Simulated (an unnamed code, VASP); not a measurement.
# Cross-check of HfNCl between VASP and the unnamed code

Aim: how closely do two programs agree when they are given the same cell, functional and k mesh? Of the first pair: The structure shown is the start of the unnamed-code relaxation below; VASP solves that cell, so the two are compared at the walk's first step.

Main program and level: unnamed code; plane waves, with VASP 6.6.1 beside it; PBE with D3(BJ).

## (1) Starting point

The cell holds 6 atoms: 2 Cl, 2 Hf and 2 N. Cell: a = 3.565 Å, b = 3.565 Å, c = 39.600 Å, α = 90.0°, β = 90.0°, γ = 120.0°. It derives from HfNCl. Vacuum lies along c.

## (2) the unnamed code: relaxation, PBE with D3(BJ)

The unnamed code runs on its PAW soft_1 files.

The two programs are compared at the cell with which this relaxation starts, whose forces are those of its first step.

Contents of input.yaml:

```yaml
crystal:
  lattice:
    - [3.5645868966, 0.0, 0.0]
    - [-1.7822934483, 3.0870228064, 0.0]
    - [0.0, 0.0, 39.6]
  atoms:
    - { symbol: Cl, position: [0.60859888, 0.39140112, 0.4216514297] }
    - { symbol: Hf, position: [0.94193222, 0.05806778, 0.467224368] }
    - { symbol: "N", position: [0.27526555, 0.72473445, 0.478434524] }
    - { symbol: "N", position: [0.94193222, 0.05806778, 0.521565476] }
    - { symbol: Hf, position: [0.27526555, 0.72473445, 0.532775632] }
    - { symbol: Cl, position: [0.60859888, 0.39140112, 0.5783485703] }
  periodic: [true, true, false]
kpoints:
  mp_grid: { grid: [9, 9, 1] }
hamiltonian:
  xc: pbe
  dispersion: d3bj
  pseudopotentials: { kind: paw, paw: { folder: soft_1 } }
scf:
  occupations: { method: fermi_dirac, width: 0.02 }
relax:
  f_tol: 0.01
  max_steps: 100
  cell: {}
```

Run with:

```
dft run input.yaml --threads 4 --pin off --max-ram 17510MiB --backend cpu --events-out ev --progress --plain --runs-dir out
```

Numbers of over 12 decimals in the logs are rounded to 6 here.

The program printed:

```text
Engine: dft, aarch64-unknown-linux-gnu
Pseudopotentials: kind: paw
Pseudopotential: Cl, paw, valence charge 7, recommended cutoff 420 eV (normal), soft_1/Cl.paw
Pseudopotential: Hf, paw, valence charge 26, recommended cutoff 420 eV (normal), soft_1/Hf.paw
Pseudopotential: N, paw, valence charge 5, recommended cutoff 420 eV (normal), soft_1/N.paw
Functional definition: PBE
  parameter kappa = 0.804
  parameter beta = 0.066725
  exchange = pbe_x(kappa = kappa, mu = beta*pi^2/3)
  correlation = pbe_c(beta = beta)
Crystal: 6 atoms, lattice volume = 435.757 Å³
Basis set: ecut = 420 eV, 8395 PW (Γ), exchange–correlation on 48×48×540 points (8 copies of the dense FFT grid, shifted against one another)
Bands: 46, of which v1, the nominal top of the filled ones, is band 38 counted from 1 (37 counted from 0)
Symmetry: 12 space group operations
Space group: P-3m1 (ITA 164), of the structure as read, at distance tolerance 7.6e-5 Å
k-points: 12 of 81
Non-local potential: Cl, projectors of the file, l = 0: 2, l = 1: 2, l = 2: 1
Non-local potential: Hf, projectors of the file, l = 0: 3, l = 1: 2, l = 2: 2, l = 3: 3
Non-local potential: N, projectors of the file, l = 0: 2, l = 1: 2, l = 2: 1
PAW form: soft (Blöchl's): semilocal exchange-correlation on the pseudo side does not see the compensation charge
PAW one-centre angular grid: Cl, 110 points (default); XC on 64 Gauss nodes
PAW one-centre angular grid: Hf, 590 points (default); XC on 64 Gauss nodes
PAW one-centre angular grid: N, 110 points (default); XC on 64 Gauss nodes
Initial density: superposition of atomic densities (neutral atoms: chi_scale 0, normalization atom)
Initial wavefunctions: pseudopotential atomic-orbital guess
Functional: x = pbe(κ = 0.804, μ = 0.219515), c = pbe(β = 0.066725)
SCF iter   1: F=—  HF=-34391.052635 eV  |F-HF|=—  |Δ(HF+E_count)|=         —  Δρ=6.82e-2  dr2=2.80e1  ethr=3.10e-3  ⟨swp⟩=11.7  Hψ=3262  notcnv=0
preconditioner: auto → Resta (q_TF=auto, 2.039 Å⁻¹)  ε∞=1.8  [insulator: Δε(μ)=2.840 eV  Ē_g=16.744 eV  σ=0.020 eV  W_gap=1.00  n_scr=30 (ndim 8)  ℏωp=15.1 eV  f_vac=0.763  D(μ)=0.00/eV (n_scr^D=0)  ε∞_Penn≈1.8  vacuum switching on, ρ_ref=2.0e-2 e/Å³]
SCF iter   2: F=—  HF=-34385.150403 eV  |F-HF|=—  |Δ(HF+E_count)|=    5.90e0  Δρ=4.10e-2  dr2=6.81e0  ethr=3.10e-3  ⟨swp⟩=5.2  Hψ=1636  notcnv=0  defer=35
SCF iter   3: F=—  HF=-34383.723301 eV  |F-HF|=—  |Δ(HF+E_count)|=    1.43e0  Δρ=1.09e-2  dr2=3.98e-1  ethr=3.10e-3  ⟨swp⟩=4.5  Hψ=1465  notcnv=0  defer=28
SCF iter   4: F=—  HF=-34383.702982 eV  |F-HF|=—  |Δ(HF+E_count)|=   2.03e-2  Δρ=3.49e-3  dr2=1.03e-1  ethr=5.23e-4  ⟨swp⟩=4.2  Hψ=1175  notcnv=0  defer=28
SCF iter   5: F=—  HF=-34383.691158 eV  |F-HF|=—  |Δ(HF+E_count)|=   1.18e-2  Δρ=1.21e-3  dr2=9.12e-3  ethr=1.36e-4  ⟨swp⟩=4.6  Hψ=1236  notcnv=0  defer=28
SCF iter   6: F=—  HF=-34383.688689 eV  |F-HF|=—  |Δ(HF+E_count)|=   2.47e-3  Δρ=5.18e-4  dr2=9.92e-4  ethr=1.20e-5  ⟨swp⟩=3.2  Hψ=1305  notcnv=0  defer=28
SCF iter   7: F=—  HF=-34383.688732 eV  |F-HF|=—  |Δ(HF+E_count)|=   4.28e-5  Δρ=3.41e-4  dr2=6.27e-4  ethr=1.30e-6  ⟨swp⟩=3.2  Hψ=1368  notcnv=0  defer=28
SCF iter   8: F=—  HF=-34383.688534 eV  |F-HF|=—  |Δ(HF+E_count)|=   1.98e-4  Δρ=1.03e-4  dr2=3.67e-5  ethr=8.24e-7  ⟨swp⟩=2.8  Hψ=994  notcnv=0  defer=28
SCF iter   9: F=—  HF=-34383.688635 eV  |F-HF|=—  |Δ(HF+E_count)|=   1.01e-4  Δρ=2.86e-5  dr2=2.35e-6  ethr=4.82e-8  ⟨swp⟩=4.0  Hψ=1387  notcnv=0  defer=28
SCF iter  10: F=—  HF=-34383.688634 eV  |F-HF|=—  |Δ(HF+E_count)|=   6.30e-7  Δρ=8.55e-6  dr2=2.31e-7  ethr=3.09e-9  ⟨swp⟩=3.2  Hψ=1302  notcnv=0  defer=28
SCF iter  11: F=-34383.688634 eV  HF=-34383.688634 eV  |F-HF|=6.70e-9  |Δ(HF+E_count)|=   1.00e-8  Δρ=1.95e-6  dr2=1.16e-8  ethr=1.32e-10  ⟨swp⟩=7.5  Hψ=3179  notcnv=0
SCF 1 converged in 11 iterations: F = -34383.688634 eV  dr2 = 1.16e-8
  greatest PAW one-centre occupation: 0.999 electrons in one spin orbital (limit 2), on the Hf atom at site 4 (counted from 0), in its partial waves of l = 0
relax step   1: F+E_penalty+E_count = -34383.68863436 eV  Δ(F+E_penalty+E_count) = +0.000e0 eV  max|allowed force component| = 1.645e-1 eV/Å  Δτ_max = 0.0000 Å  P = +1.396 N/m  Ω = 435.757 Å³  fix = [c, alpha, beta]  reactions: c +0.000 N/m  (11 SCF iters, dr2 threshold 1.00e-7 eV, accepted)
[...]
relax step   2: F+E_penalty+E_count = -34383.69186779 eV  Δ(F+E_penalty+E_count) = -3.233e-3 eV  max|allowed force component| = 1.124e-1 eV/Å  Δτ_max = 0.0346 Å  P = -0.392 N/m  Ω = 438.187 Å³  energy of the carried Pulay correction = -5.660e-4 eV  fix = [c, alpha, beta]  reactions: c -0.000 N/m  (6 SCF iters, dr2 threshold 6.00e-7 eV, accepted)
[...]
relax step   3: F+E_penalty+E_count = -34383.69399949 eV  Δ(F+E_penalty+E_count) = -2.132e-3 eV  max|allowed force component| = 6.731e-3 eV/Å  Δτ_max = 0.0182 Å  P = -0.087 N/m  Ω = 438.450 Å³  energy of the carried Pulay correction = -6.271e-4 eV  fix = [c, alpha, beta]  reactions: c -0.000 N/m  (6 SCF iters, dr2 threshold 6.00e-7 eV, accepted)
[...]
relax step   4: F+E_penalty+E_count = -34383.69408540 eV  Δ(F+E_penalty+E_count) = -8.591e-5 eV  max|allowed force component| = 6.014e-3 eV/Å  Δτ_max = 0.0010 Å  P = -0.025 N/m  Ω = 438.200 Å³  energy of the carried Pulay correction = -5.691e-4 eV  fix = [c, alpha, beta]  reactions: c -0.000 N/m  (5 SCF iters, dr2 threshold 7.25e-9 eV, accepted)
[...]
relax step   5: F+E_penalty+E_count = -34383.69471473 eV  Δ(F+E_penalty+E_count) = -6.293e-4 eV  max|allowed force component| = 6.066e-3 eV/Å  Δτ_max = 0.0000 Å  P = -0.015 N/m  Ω = 438.200 Å³  fix = [c, alpha, beta]  reactions: c -0.000 N/m  stress off target by 1.50e-2 N/m on what of the cell is left free  SCF on the basis re-selected at this cell (its energy is not comparable with the rows above)  (7 SCF iters)
basis re-selected at this cell: Δ(F+E_penalty+E_count) = -6.293e-4 eV, ΔP = +0.010 N/m vs the last step (what re-selecting the basis moved, of the pressure what is left beyond the Pulay correction that the steps carried, after the strain that the cell walked since its last selection, with what the two solves' SCF thresholds leave and, on support functions, any second-order correction that the steps lacked; it is no m [...]
SCF converged after 7 iterations
Free energy (F): -34383.694715 eV
Harris-Foulkes:  -34383.694715 eV  (|F-HF|=1.24e-7)
Internal energy: -34383.694715 eV  (E = F + TS)
E sigma→0 (E₀):  -34383.694715 eV
Fermi energy:    -5.521124 eV
--- Per-component energies (eV) ---
  E_band       = -1586.218778
  E_kinetic    = 1377.308817
  E_local      = -384424.459727  (includes V_loc(G=0)·N_el)
  E_nonlocal   = 256.053117
  E_hartree    = 191133.729078
  E_xc         = -867.723130
  E_vxc        = -894.478113  (∫ρ·V_xc dr)
  E_paw        = -16971.246737  (= ΣΔE_a)
  E_vpaw       = -168.103513  (= ΣTr[D̂ρ^β])
  E_aug_tail   = 0.002042  (compensation charges beyond the density's cutoff)
  E_ewald      = 175114.003134
  E_disp       = -1.361309  (pairwise vdW)
  E_smearing   = -0.000000  (= −TS)
  E_closure    = -0.000000  (closes the sum)
  Σ components = -34383.694715   (vs F -34383.694715, Δ=0.00e0)
--- Forces (eV/Å), atoms counted from 1 ---
  atom   1  Cl     0.00000000    -0.00000000     0.00056092
  atom   2  Hf     0.00000000    -0.00000000    -0.00606645
  atom   3  N      0.00000000     0.00000000    -0.00467340
  atom   4  N      0.00000000    -0.00000000     0.00467340
  atom   5  Hf     0.00000000     0.00000000     0.00606645
  atom   6  Cl     0.00000000     0.00000000    -0.00056092
  max |Σ_I F_I| component: 4.63e-17 eV/Å
--- 2D stress c σ (N/m, compression-positive) ---
       -0.014965       0.000000      -0.000000
        0.000000      -0.014965      -0.000000
       -0.000000      -0.000000      -0.000000
  P = ½ c Tr σ = -0.0150 N/m
--- Relaxed structure (4 steps of the walk, 4 accepted, 1 SCFs on fresh bases) ---
  F+E_penalty+E_count = -34383.69471473 eV   max|allowed force component| = 6.066e-3 eV/Å   (the final SCF, on the basis selected at the relaxed cell)
  cell:  # Å, volume = 438.2002 Å³
    - [3.574567, 0.0, 0]
    - [-1.787283, 3.095666, 0]
    - [0, 0, 39.6]
  atoms:
    - { symbol: Cl, position: [0.608599, 0.391401, 0.421212] }
    - { symbol: Hf, position: [0.941932, 0.058068, 0.467003] }
    - { symbol: N, position: [0.27526555, 0.72473445, 0.478299] }
    - { symbol: N, position: [0.941932, 0.058068, 0.521701] }
    - { symbol: Hf, position: [0.27526555, 0.72473445, 0.532997] }
    - { symbol: Cl, position: [0.608599, 0.391401, 0.578788] }
```

Wall time 16 s (4 threads of Arm Neoverse V2, shared host); peak memory 0.9 GiB.

In the SCF lines HF is the Harris–Foulkes energy and dr2 the Hartree energy of the density residual, in eV; the loop may stop once dr2 is under the threshold and the program's other checks hold. Hψ counts applications of the Hamiltonian.

## (3) VASP: single point, PBE with D3(BJ), start cell, pair 1

The same cell, functional, mesh and smearing now go to VASP, with its own data sets.

Lines of VASP's logs that name or quote its potential files are left out.

Contents of INCAR:

```
SYSTEM = HfNCl
PREC = Accurate
ENCUT = 520
EDIFF = 1E-06
NELM = 120
ISMEAR = -1
SIGMA = 0.02
LREAL = .FALSE.
ALGO = Normal
GGA = PE
IVDW = 12
NBANDS = 28
LASPH = .TRUE.
LORBIT = 11
LWAVE = .FALSE.
LCHARG = .FALSE.
ISIF = 2
LDIPOL = .TRUE.
IDIPOL = 3
DIPOL = 0.5 0.5 0.5
LVHAR = .TRUE.
GGA_COMPAT = .FALSE.
EFERMI = MIDGAP
NELMDL = -8
KPAR = 2
```

Contents of POSCAR:

```
HfNCl
1.0
    3.5645870000      0.0000000000      0.0000000000
   -1.7822930000      3.0870230000      0.0000000000
    0.0000000000      0.0000000000     39.6000000000
Cl Hf N
2 2 2
Direct
    0.6085987876      0.3914010359      0.4216514394
    0.6085987876      0.3914010359      0.5783485606
    0.9419321354      0.0580679185      0.4672243687
    0.2752656018      0.7247344772      0.5327756313
    0.2752656018      0.7247344772      0.4784345202
    0.9419321354      0.0580679185      0.5215654798
```

Contents of KPOINTS:

```
Automatic mesh
0
Gamma
9 9 1
0 0 0
```

PAW data sets: Cl, Hf_pv and N (PBE family, release 64).

Run with:

```
mpirun -np 2 vasp_std
```

The program printed:

```text
[banner, memory and clock lines left out]
running    2 mpi-ranks, on    1 nodes
 distrk:  each k-point on    1 cores,    2 groups
 distr:  one band on    1 cores,    1 groups

 POSCAR found type information on POSCAR ClHfN
 POSCAR found :  3 types and       6 ions
 LDA part: xc-table for (Slater+PW92), standard interpolation
 POSCAR, INCAR and KPOINTS ok, starting setup
 FFT: planning ... GRIDC
 FFT: planning ... GRID_SOFT
 FFT: planning ... GRID
 WAVECAR not read
 entering main loop
       N       E                     dE             d eps       ncg     rms          rms(c)
DAV:   1     0.343125967375E+03    0.34313E+03   -0.19458E+04   856   0.119E+03
DAV:   2    -0.303529938771E+01   -0.34616E+03   -0.33997E+03   992   0.253E+02
DAV:   3    -0.590889254250E+02   -0.56054E+02   -0.55729E+02   764   0.102E+02
DAV:   4    -0.612809673262E+02   -0.21920E+01   -0.21836E+01   928   0.233E+01
DAV:   5    -0.613276655499E+02   -0.46698E-01   -0.46656E-01   928   0.306E+00
DAV:   6    -0.613290941377E+02   -0.14286E-02   -0.14280E-02   932   0.541E-01
DAV:   7    -0.613291672659E+02   -0.73128E-04   -0.73115E-04   944   0.103E-01
DAV:   8    -0.613291702134E+02   -0.29475E-05   -0.29471E-05   892   0.215E-02    0.776E+01
DAV:   9    -0.514556362062E+02    0.98735E+01   -0.54212E+01   800   0.359E+01    0.549E+01
DAV:  10    -0.514571448456E+02   -0.15086E-02   -0.37635E+00   792   0.115E+01    0.129E+01
DAV:  11    -0.514375531178E+02    0.19592E-01   -0.21059E-01   924   0.279E+00    0.231E+00
DAV:  12    -0.514292074730E+02    0.83456E-02   -0.10942E-01   824   0.183E+00    0.137E+00
DAV:  13    -0.514265439813E+02    0.26635E-02   -0.18271E-02   820   0.784E-01    0.449E-01
DAV:  14    -0.514266313462E+02   -0.87365E-04   -0.25590E-03   800   0.278E-01    0.573E-01
[...]
DAV:  21    -0.514267541734E+02   -0.46834E-04   -0.46547E-06   752   0.727E-03    0.444E-03
DAV:  22    -0.514267701234E+02   -0.15950E-04   -0.52981E-07   576   0.348E-03    0.158E-03
DAV:  23    -0.514267971473E+02   -0.27024E-04   -0.44520E-07   604   0.299E-03    0.239E-03
DAV:  24    -0.514268067207E+02   -0.95734E-05   -0.13377E-07   568   0.151E-03    0.181E-03
DAV:  25    -0.514268110959E+02   -0.43752E-05   -0.98869E-08   564   0.925E-04    0.869E-04
DAV:  26    -0.514268152856E+02   -0.41896E-05   -0.69847E-08   496   0.113E-03    0.107E-03
DAV:  27    -0.514268165219E+02   -0.12364E-05   -0.15164E-08   452   0.642E-04    0.507E-04
DAV:  28    -0.514268171704E+02   -0.64843E-06   -0.97596E-09   432   0.550E-04
   1 F= -.52801300E+02 E0= -.52801300E+02  d E =0.000000E+00
```

Hardware: 2 MPI ranks of Intel Xeon 6975P-C (Granite Rapids), shared host.

From OUTCAR (step 3):

```text
ion  position               nearest neighbor table
   1  0.609  0.391  0.422-   3 2.74   3 2.74   3 2.74
   2  0.609  0.391  0.578-   4 2.74   4 2.74   4 2.74
   3  0.942  0.058  0.467-   5 2.11   5 2.11   5 2.11   6 2.15   1 2.74   1 2.74   1 2.74   4 3.31
                             4 3.31   4 3.31
   4  0.275  0.725  0.533-   6 2.11   6 2.11   6 2.11   5 2.15   2 2.74   2 2.74   2 2.74   3 3.31
                             3 3.31   3 3.31
   5  0.275  0.725  0.478-   3 2.11   3 2.11   3 2.11   4 2.15
   6  0.942  0.058  0.522-   4 2.11   4 2.11   4 2.11   3 2.15

  LATTYP: Found a hexagonal cell.
 ALAT       =     3.5645870000
 C/A-ratio  =    11.1092813838

 Subroutine GETGRP returns: Found 12 space group operations
 (whereof  2 operations were pure point group operations)

The static configuration has the point symmetry C_1h.
 The point group associated with its full space group is D_3d.

 Found     12 irreducible k-points:

   k-points           NKPTS =     12   k-points in BZ     NKDIM =     12   number of bands    NBANDS=     28

   dimension x,y,z NGX =    28 NGY =   28 NGZ =  300
   dimension x,y,z NGXF=    56 NGYF=   56 NGZF=  600

   ENCUT  =  520.0 eV  38.22 Ry    6.18 a.u.   6.63  6.63 73.63*2*pi/ulx,y,z

   NELECT =      44.0000    total number of electrons

 k-points in reciprocal lattice and weights: Automatic mesh
   0.00000000  0.00000000  0.00000000       0.012
   0.11111111  0.00000000  0.00000000       0.074
   0.22222222  0.00000000  0.00000000       0.074
   0.33333333  0.00000000  0.00000000       0.074
   0.44444444  0.00000000  0.00000000       0.074
   0.11111111  0.11111111  0.00000000       0.074
   0.22222222  0.11111111  0.00000000       0.148
   0.33333333  0.11111111  0.00000000       0.148
   0.44444444  0.11111111  0.00000000       0.074
   0.22222222  0.22222222  0.00000000       0.074
   0.33333333  0.22222222  0.00000000       0.148
   0.33333333  0.33333333  0.00000000       0.025

 dipolmoment           0.000000      0.000000     -0.000000 electrons x Angstroem

 average (electrostatic) potential at core
       1 -99.2035       2 -99.2035       3 -45.8101       4 -45.8101       5 -71.0555
       6 -71.0555

 E-fermi :  -3.2099

 k-point     1 :       0.0000    0.0000    0.0000
  band No.  band energies     occupation
    ...
     18      -5.7086      2.00000
     19      -5.7086      2.00000
     20      -5.6593      2.00000
     21      -5.6593      2.00000
     22      -4.4009      2.00000
     23      -0.8739      0.00000
     24      -0.8739      0.00000
     25      -0.4151      0.00000
     26       0.2729      0.00000
     27       0.2729      0.00000
    ...

 k-point     2 :       0.1111    0.0000    0.0000
  band No.  band energies     occupation
    ...
     18      -6.1984      2.00000
     19      -5.9484      2.00000
     20      -5.8956      2.00000
     21      -5.6617      2.00000
     22      -4.4361      2.00000
     23      -0.7833      0.00000
     24      -0.7774      0.00000
     25      -0.3233      0.00000
     26       0.3792      0.00000
     27       0.7110      0.00000
    ...

 k-point     3 :       0.2222    0.0000    0.0000
  band No.  band energies     occupation
    ...
     18      -6.3652      2.00000
     19      -6.2114      2.00000
     20      -6.0383      2.00000
     21      -5.7185      2.00000
     22      -4.6905      2.00000
     23      -0.5852      0.00000
     24      -0.5765      0.00000
     25       0.0711      0.00000
     26       0.6224      0.00000
     27       1.3859      0.00000
    ...

 Edisp (eV)   -1.37448

  Total       0.13522     0.13522     0.31136     0.00000     0.00000     0.00000
  in kB       0.49717     0.49717     1.14481     0.00000     0.00000     0.00000
  external pressure =        0.71 kB  Pullay stress =        0.00 kB

  energy-cutoff  :      520.00
  volume of cell :      435.76
      direct lattice vectors                 reciprocal lattice vectors
     3.564587000  0.000000000  0.000000000     0.280537409  0.161968298  0.000000000
    -1.782293000  3.087023000  0.000000000     0.000000000  0.323936686  0.000000000
     0.000000000  0.000000000 39.600000000     0.000000000  0.000000000  0.025252525

 POSITION                                       TOTAL-FORCE (eV/Angst)
 -----------------------------------------------------------------------------------
      1.47181      1.20826     16.69740         0.000000      0.000000     -0.032474
      1.47181      1.20826     22.90260        -0.000000     -0.000000      0.032474
      3.25411      0.17926     18.50209         0.000000     -0.000000     -0.051008
     -0.31048      2.23727     21.09791        -0.000000      0.000000      0.051008
     -0.31048      2.23727     18.94601        -0.000000     -0.000000     -0.021762
      3.25411      0.17926     20.65399         0.000000      0.000000      0.021762
 -----------------------------------------------------------------------------------
    total drift:                                0.000146      0.000336      0.000030

  FREE ENERGIE OF THE ION-ELECTRON SYSTEM (eV)
  ---------------------------------------------------
  free  energy   TOTEN  =       -52.8013001195 eV

  energy  without entropy=      -52.8013001195  energy(sigma->0) =      -52.80130012

 vacuum level on the upper side and lower side of the slab         2.273         2.273

 total charge
# of ion       s       p       d       tot
------------------------------------------
    1        1.601   3.546   0.000   5.147
    2        1.601   3.546   0.000   5.147
    3        0.320   6.551   1.611   8.482
    4        0.320   6.551   1.611   8.482
    5        1.253   2.569   0.000   3.821
    6        1.253   2.569   0.000   3.821
--------------------------------------------------
tot          6.348  25.332   3.221  34.901

[... 3 further parts left out ...]
```

(Continued in part 2 of 2.)

[Lines on the potential files, build, host, timing and source positions are cut from VASP's logs without a mark.]

[Logs are printed without paths, hosts, clocks, repeated set-up lines and the standing remarks that a program may print on its own settings, such as how far it seeks lower states.]

[Hosts, paths, dates, database ids (printed as entryN), source tags and the programs' standing remarks are cut or masked in the printed files.]

[VASP runs that did not converge can be left out without a line of their own.]
